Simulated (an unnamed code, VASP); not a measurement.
## BaO in two plane-wave programs

Aim: how closely do two programs agree when they are given the same cell, functional and k mesh?

Method: plane waves, with VASP 6.6.1 beside it; single point at PBE, in the unnamed code.

The database entry behind the starting cell differs from later determinations by our own check (about 0.7 % short), so it need not match the best structure at ambient conditions.

## (1) Set-up

The structure is cubic, space group Fm-3m (No. 225). Conventional cell: a = 5.500 Å, b = 5.500 Å, c = 5.500 Å, α = 90.00°, β = 90.00°, γ = 90.00°. Nearest to Ba lie 6 O at 2.75 Å. Nearest to O lie 6 Ba at 2.75 Å. Farther neighbours and most contacts between anions are not listed.

## (2) the unnamed code: single point, PBE

The unnamed code runs on its default PAW (the set named soft_2) files.

With cell and atoms fixed, the geometry can't cause a difference; cores, projectors, grids and the points listed under the comparison can.

File input.yaml:

```yaml
crystal:
  lattice:
    - [0.0, 2.75, 2.75]
    - [2.75, 0.0, 2.75]
    - [2.75, 2.75, 0.0]
  atoms:
    - { symbol: Ba, position: [0.0, 0.0, 0.0] }
    - { symbol: O, position: [0.5, 0.5, 0.5] }
hamiltonian:
  xc: pbe
  pseudopotentials: { kind: paw }
kpoints:
  mp_grid: { grid: [6, 6, 6] }
scf:
  occupations: { method: gaussian, width: 0.01 }
  n_extra_bands: 4
output:
  forces: true
  stress: true
  eigenvalues: true
  write_density: true
  write_potential: true
  elf: true
  volumetric_format: npy
```

Started as:

```bash
$ dft run input.yaml --threads 2 --pin off --max-ram 4608MiB --backend cpu --events-out ev --progress --plain --runs-dir out
```

Numbers of over 12 decimals in the logs are rounded to 6 here.

Output:

```text
scf.n_extra_bands = 4 over 8 filled bands (N_el = 16.0): the run solves 12 bands
Engine: dft, x86_64-unknown-linux-gnu
Pseudopotentials: kind: paw
Pseudopotential: Ba, paw, valence charge 10, recommended cutoff 420 eV (normal), Ba.paw
Pseudopotential: O, paw, valence charge 6, recommended cutoff 420 eV (normal), O.paw
Functional definition: PBE
  parameter kappa = 0.804
  parameter beta = 0.066725
  exchange = pbe_x(kappa = kappa, mu = beta*pi^2/3)
  correlation = pbe_c(beta = beta)
Crystal: 2 atoms, lattice volume = 41.594 Å³
Basis set: ecut = 420 eV, 869 PW (Γ), exchange–correlation on 54×54×54 points (8 copies of the dense FFT grid, shifted against one another)
Bands: 12, of which v1, the nominal top of the filled ones, is band 8 counted from 1 (7 counted from 0)
Symmetry: 48 space group operations
Space group: Fm-3m (ITA 225), of the structure as read, at distance tolerance 3.5e-5 Å
k-points: 16 of 216
Non-local potential: Ba, projectors of the file, l = 0: 3, l = 1: 2, l = 2: 2, l = 3: 2
Non-local potential: O, projectors of the file, l = 0: 2, l = 1: 2, l = 2: 1
PAW form: soft (Blöchl's): semilocal exchange-correlation on the pseudo side does not see the compensation charge
PAW one-centre angular grid: Ba, 194 points (default); XC on 64 Gauss nodes
PAW one-centre angular grid: O, 110 points (default); XC on 64 Gauss nodes
Initial density: superposition of atomic densities (neutral atoms: chi_scale 0, normalization atom), corrected by the library's trained network
Initial wavefunctions: pseudopotential atomic-orbital guess
Functional: x = pbe(κ = 0.804, μ = 0.219515), c = pbe(β = 0.066725)
SCF iter   1: F=—  HF=-6519.530357 eV  |F-HF|=—  |Δ(HF+E_count)|=         —  Δρ=5.57e-4  dr2=4.53e-5  ethr=1.77e-3  ⟨swp⟩=8.6  Hψ=1607  notcnv=0
preconditioner: auto → none  [insulator: Δε(μ)=1.952 eV  Ē_g=13.349 eV  σ=0.010 eV  W_gap=1.00  n_scr=14 (ndim 8)  ℏωp=21.5 eV  f_vac=0.000  D(μ)=0.00/eV (n_scr^D=0)  ε∞_Penn≈3.6]
SCF iter   2: F=—  HF=-6519.530708 eV  |F-HF|=—  |Δ(HF+E_count)|=   3.51e-4  Δρ=9.48e-4  dr2=4.62e-4  ethr=2.83e-7  ⟨swp⟩=2.7  Hψ=551  notcnv=0
SCF iter   3: F=—  HF=-6519.530686 eV  |F-HF|=—  |Δ(HF+E_count)|=   2.20e-5  Δρ=5.04e-4  dr2=1.38e-4  ethr=2.83e-7  ⟨swp⟩=2.1  Hψ=253  notcnv=0
SCF iter   4: F=—  HF=-6519.530723 eV  |F-HF|=—  |Δ(HF+E_count)|=   3.67e-5  Δρ=1.97e-4  dr2=1.83e-5  ethr=2.83e-7  ⟨swp⟩=2.1  Hψ=368  notcnv=0
SCF iter   5: F=—  HF=-6519.530720 eV  |F-HF|=—  |Δ(HF+E_count)|=   2.78e-6  Δρ=9.76e-5  dr2=4.78e-6  ethr=1.14e-7  ⟨swp⟩=1.0  Hψ=192  notcnv=0
SCF iter   6: F=—  HF=-6519.530719 eV  |F-HF|=—  |Δ(HF+E_count)|=   8.02e-7  Δρ=3.44e-5  dr2=6.25e-7  ethr=2.99e-8  ⟨swp⟩=1.9  Hψ=215  notcnv=0
SCF iter   7: F=-6519.530719 eV  HF=-6519.530719 eV  |F-HF|=3.85e-8  |Δ(HF+E_count)|=   1.02e-7  Δρ=9.02e-6  dr2=4.37e-8  ethr=6.25e-10  ⟨swp⟩=6.5  Hψ=1150  notcnv=0
SCF 1 converged in 7 iterations: F = -6519.530719 eV  dr2 = 4.37e-8
  greatest PAW one-centre occupation: 0.955 electrons in one spin orbital (limit 2), on the Ba atom at site 0 (counted from 0), in its partial waves of l = 0
SCF converged after 7 iterations
Free energy (F): -6519.530719 eV
Harris-Foulkes:  -6519.530719 eV  (|F-HF|=3.85e-8)
Internal energy: -6519.530719 eV  (E = F + TS)
E sigma→0 (E₀):  -6519.530719 eV
Fermi energy:    9.867303 eV
--- Per-component energies (eV) ---
  E_band       = -10.470140
  E_kinetic    = 345.769809
  E_local      = -552.966047  (includes V_loc(G=0)·N_el)
  E_nonlocal   = 105.121628
  E_hartree    = 197.721247
  E_xc         = -244.250416
  E_vxc        = -232.891155  (∫ρ·V_xc dr)
  E_paw        = -5383.494351  (= ΣΔE_a)
  E_vpaw       = -70.944779  (= ΣTr[D̂ρ^β])
  E_aug_tail   = 0.002401  (compensation charges beyond the density's cutoff)
  E_ewald      = -987.434990
  E_smearing   = -0.000000  (= −TS)
  E_closure    = -0.000000  (closes the sum)
  Σ components = -6519.530719   (vs F -6519.530719, Δ=0.00e0)
--- Forces (eV/Å), atoms counted from 1 ---
  atom   1  Ba    -0.00000000    -0.00000000    -0.00000000
  atom   2  O      0.00000000    -0.00000000     0.00000000
  max |Σ_I F_I| component: 4.13e-29 eV/Å
--- Stress (GPa, compression-positive) ---
        3.021016      -0.000000      -0.000000
       -0.000000       3.021016       0.000000
       -0.000000      -0.000000       3.021016
  P = ⅓ Tr σ = 3.0210 GPa (30.210 kbar)
--- Band table (eV; the first three rows and the last of 16) ---
  k-point 0: bands = [... 4 lower, -1.4102, 8.3680, 8.3680, 8.3680, 12.5709, 13.6143, 13.6143, 13.6143]
  k-point 1: bands = [... 4 lower, -1.4421, 7.8686, 8.0621, 8.0621, 13.2454, 13.7370, 14.0820, 14.0820]
  k-point 2: bands = [... 4 lower, -1.5040, 7.1287, 7.5387, 7.5387, 13.4515, 15.2610, 15.2610, 15.7560]
  k-point 15: bands = [... 4 lower, -1.6251, 7.7191, 8.5899, 8.7519, 12.1050, 14.9337, 15.6882, 18.1894]
```

It took 0.75 s on 2 threads of Intel Xeon Platinum 8259CL at 2.50GHz (Skylake/Cascade Lake), shared host; peak memory 0.35 GiB; 1.2 s of CPU time.

The run ends at a pressure of 3.02 GPa.

## (3) VASP: single point, PBE

The same cell, functional, mesh and smearing now go to VASP, with its own data sets and cutoff.

Lines of VASP's logs that name or quote its potential files are left out.

File INCAR:

```
SYSTEM = BaO
PREC = Accurate
ENCUT = 520
EDIFF = 1E-07
NELM = 100
ISMEAR = 0
SIGMA = 0.01
LREAL = .FALSE.
ALGO = Normal
GGA = PE
NBANDS = 14
LORBIT = 11
LWAVE = .FALSE.
LCHARG = .FALSE.
KPAR = 2
```

File POSCAR:

```
BaO
1.0
    0.0000000000      2.7500000000      2.7500000000
    2.7500000000      0.0000000000      2.7500000000
    2.7500000000      2.7500000000      0.0000000000
Ba O
1 1
Direct
    0.0000000000      0.0000000000      0.0000000000
    0.5000000000      0.5000000000      0.5000000000
```

File KPOINTS:

```
Automatic mesh
0
Gamma
6 6 6
0 0 0
```

PAW data sets: Ba_sv and O (PBE family, release 64).

Started as:

```bash
$ mpirun -np 2 vasp_std
```

Output:

```text
[banner, memory and clock lines left out]
running    2 mpi-ranks, on    1 nodes
 distrk:  each k-point on    1 cores,    2 groups
 distr:  one band on    1 cores,    1 groups

 POSCAR found type information on POSCAR BaO
 POSCAR found :  2 types and       2 ions
 LDA part: xc-table for (Slater+PW92), standard interpolation
 POSCAR, INCAR and KPOINTS ok, starting setup
 FFT: planning ... GRIDC
 FFT: planning ... GRID_SOFT
 FFT: planning ... GRID
 WAVECAR not read
 entering main loop
       N       E                     dE             d eps       ncg     rms          rms(c)
DAV:   1     0.828929056406E+02    0.82893E+02   -0.79445E+03   448   0.106E+03
DAV:   2    -0.103000463791E+02   -0.93193E+02   -0.82306E+02   656   0.207E+02
DAV:   3    -0.143476112219E+02   -0.40476E+01   -0.40041E+01   526   0.451E+01
DAV:   4    -0.143980260402E+02   -0.50415E-01   -0.50398E-01   568   0.544E+00
DAV:   5    -0.143990757722E+02   -0.10497E-02   -0.10497E-02   508   0.639E-01    0.967E+00
DAV:   6    -0.120079475201E+02    0.23911E+01   -0.94151E+00   454   0.238E+01    0.634E+00
DAV:   7    -0.117918618495E+02    0.21609E+00   -0.69577E-01   516   0.673E+00    0.227E+00
DAV:   8    -0.117676493201E+02    0.24213E-01   -0.99925E-02   538   0.331E+00    0.540E-01
DAV:   9    -0.117688460904E+02   -0.11968E-02   -0.89411E-03   522   0.896E-01    0.167E-01
DAV:  10    -0.117700764466E+02   -0.12304E-02   -0.24424E-03   460   0.410E-01    0.466E-02
DAV:  11    -0.117700379439E+02    0.38503E-04   -0.17660E-04   538   0.130E-01    0.235E-02
DAV:  12    -0.117700452446E+02   -0.73008E-05   -0.28905E-05   460   0.475E-02    0.456E-03
DAV:  13    -0.117700453450E+02   -0.10038E-06   -0.89345E-07   544   0.836E-03    0.148E-03
DAV:  14    -0.117700455951E+02   -0.25012E-06   -0.42937E-07   466   0.539E-03    0.780E-04
DAV:  15    -0.117700455652E+02    0.29957E-07   -0.34432E-08   272   0.144E-03
   1 F= -.11770046E+02 E0= -.11770046E+02  d E =-.146687E-22
```

Parts of OUTCAR (step 3):

```text
ion  position               nearest neighbor table
   1  0.000  0.000  0.000-   2 2.75   2 2.75   2 2.75   2 2.75   2 2.75   2 2.75
   2  0.500  0.500  0.500-   1 2.75   1 2.75   1 2.75   1 2.75   1 2.75   1 2.75

  LATTYP: Found a face centered cubic cell.
 ALAT       =     5.5000000000

 Subroutine GETGRP returns: Found 48 space group operations
 (whereof 48 operations were pure point group operations)

The static configuration has the point symmetry O_h .

 Found     16 irreducible k-points:

   k-points           NKPTS =     16   k-points in BZ     NKDIM =     16   number of bands    NBANDS=     14

   dimension x,y,z NGX =    30 NGY =   30 NGZ =   30
   dimension x,y,z NGXF=    60 NGYF=   60 NGZF=   60

   ENCUT  =  520.0 eV  38.22 Ry    6.18 a.u.   7.23  7.23  7.23*2*pi/ulx,y,z

   NELECT =      16.0000    total number of electrons

 k-points in reciprocal lattice and weights: Automatic mesh
   0.00000000  0.00000000  0.00000000       0.005
   0.16666667  0.00000000  0.00000000       0.037
   0.33333333  0.00000000  0.00000000       0.037
   0.50000000  0.00000000  0.00000000       0.019
   0.16666667  0.16666667  0.00000000       0.028
   0.33333333  0.16666667  0.00000000       0.111
   0.50000000  0.16666667  0.00000000       0.111
  -0.33333333  0.16666667  0.00000000       0.111
  -0.16666667  0.16666667  0.00000000       0.056
[...]
-0.33333333  0.33333333  0.16666667       0.111
  -0.33333333  0.50000000  0.16666667       0.056

 average (electrostatic) potential at core
       1 -35.6547       2 -70.6858

 E-fermi :   2.0959

 k-point     1 :       0.0000    0.0000    0.0000
  band No.  band energies     occupation
    ...
      4      -8.3585      2.00000
      5      -8.3585      2.00000
      6       1.6303      2.00000
      7       1.6303      2.00000
      8       1.6303      2.00000
      9       5.6623      0.00000
     10       6.6951      0.00000
     11       6.6951      0.00000
     12       6.6951      0.00000
     13       9.0162      0.00000
    ...

 k-point     2 :       0.1667    0.0000    0.0000
  band No.  band energies     occupation
    ...
      4      -8.3908      2.00000
      5      -8.3908      2.00000
      6       1.0835      2.00000
      7       1.2845      2.00000
      8       1.2845      2.00000
      9       6.4379      0.00000
     10       6.8576      0.00000
     11       7.2133      0.00000
     12       7.2133      0.00000
     13       9.7216      0.00000
    ...

 k-point     3 :       0.3333    0.0000    0.0000
  band No.  band energies     occupation
    ...
      4      -8.4531      2.00000
      5      -8.4531      2.00000
      6       0.2793      2.00000
      7       0.7043      2.00000
      8       0.7043      2.00000
      9       6.6584      0.00000
     10       8.4627      0.00000
     11       8.4627      0.00000
     12       9.0712      0.00000
     13      11.2940      0.00000
    ...

  Total        1.2669567      1.2669567      1.2669567      0.0000000     -0.0000000      0.0000000
  in kB       48.8027476     48.8027476     48.8027476      0.0000000     -0.0000000      0.0000000
  external PRESSURE =      48.8027476 kB  Pullay stress =       0.0000000 kB

  energy-cutoff  :      520.00
  volume of cell :       41.59
      direct lattice vectors                 reciprocal lattice vectors
     0.000000000  2.750000000  2.750000000    -0.181818182  0.181818182  0.181818182
     2.750000000  0.000000000  2.750000000     0.181818182 -0.181818182  0.181818182
     2.750000000  2.750000000  0.000000000     0.181818182  0.181818182 -0.181818182

 POSITION                                       TOTAL-FORCE (eV/Angst)
 -----------------------------------------------------------------------------------
      0.00000      0.00000      0.00000         0.000000      0.000000      0.000000
      2.75000      2.75000      2.75000        -0.000000     -0.000000     -0.000000
 -----------------------------------------------------------------------------------
    total drift:                                0.000000      0.000000      0.000000

  FREE ENERGIE OF THE ION-ELECTRON SYSTEM (eV)
  ---------------------------------------------------
  free  energy   TOTEN  =       -11.7700455652 eV

  energy  without entropy=      -11.7700455652  energy(sigma->0) =      -11.77004557

 total charge
# of ion       s       p       d       tot
------------------------------------------
    1        2.019   5.629   0.352   7.999
    2        1.559   3.388   0.000   4.948
--------------------------------------------------
tot          3.578   9.017   0.352  12.947

[... 3 further parts left out ...]
```

Harder data sets than Ba_sv exist (the GW ones), and pressures, volumes and forces can shift noticeably with them.

## (4) Differences

Known differences besides the PAW data sets themselves: the cutoff is 420 eV in the unnamed code and 520 eV in VASP; VASP leaves aspherical gradient terms in its spheres out (LASPH is not set), the unnamed code keeps them. Total energies have different zeros and are not compared.

Compared:

| quantity | unnamed code | VASP | difference |
| --- | --- | --- | --- |
| pressure (GPa) | 3.02 | 4.88 | -1.86 |
| gap on the k mesh (eV) | 1.968 | 1.899 | +0.070 |

The unnamed code's pressure holds a Pulay correction of 0.29 GPa; VASP's holds none.

## (5) What moves the difference

The difference is large enough to ask for its cause, so further runs change the set-up of one program at a time, as the table lists.

| run | difference in pressure (GPa) |
| --- | --- |
| as above | -1.9 |
| unnamed code's all-electron LAPW method | -1.9 |
| unnamed code's larger PAW set (cutoff 900 eV) | -1.9 |
| norm-conserving potentials (cutoff 1240 eV) | -1.9 |

Wall times of the further runs, in the table's order: the unnamed code 3.3 s, the unnamed code 1.3 s and the unnamed code 1.5 s, on 2 threads of Intel Xeon Platinum 8259CL at 2.50GHz (Skylake/Cascade Lake), shared host.

## (6) Outcome

- difference in pressure (single point, PBE): -1.9 GPa
- difference in gap on the k mesh (single point, PBE): 0.070 eV

In words: The difference in pressure is -1.9 GPa (single point, PBE), beyond the 1 GPa picked in this series as the mark of a large difference. For single point, PBE: no further run halves the difference in pressure; only the unnamed code's side was varied, and the unnamed code's runs with other potentials lie closer to each other than to VASP, which for this quantity points to VASP's side; this was not tested here. The all-electron run, which needs no data set, lies 1.9 GPa from VASP and 0.0085 GPa from the unnamed code's PAW result, so it sides with the unnamed code. How closely two codes agree says nothing of how well the functional describes the real material.

[Lines on the potential files, build, host, timing and source positions are cut from VASP's logs without a mark.]

[Logs are printed without paths, hosts, clocks, repeated set-up lines and the standing remarks that a program may print on its own settings, such as how far it seeks lower states.]

[Hosts, paths, dates, database ids (printed as entryN), source tags and the programs' standing remarks are cut or masked in the printed files.]
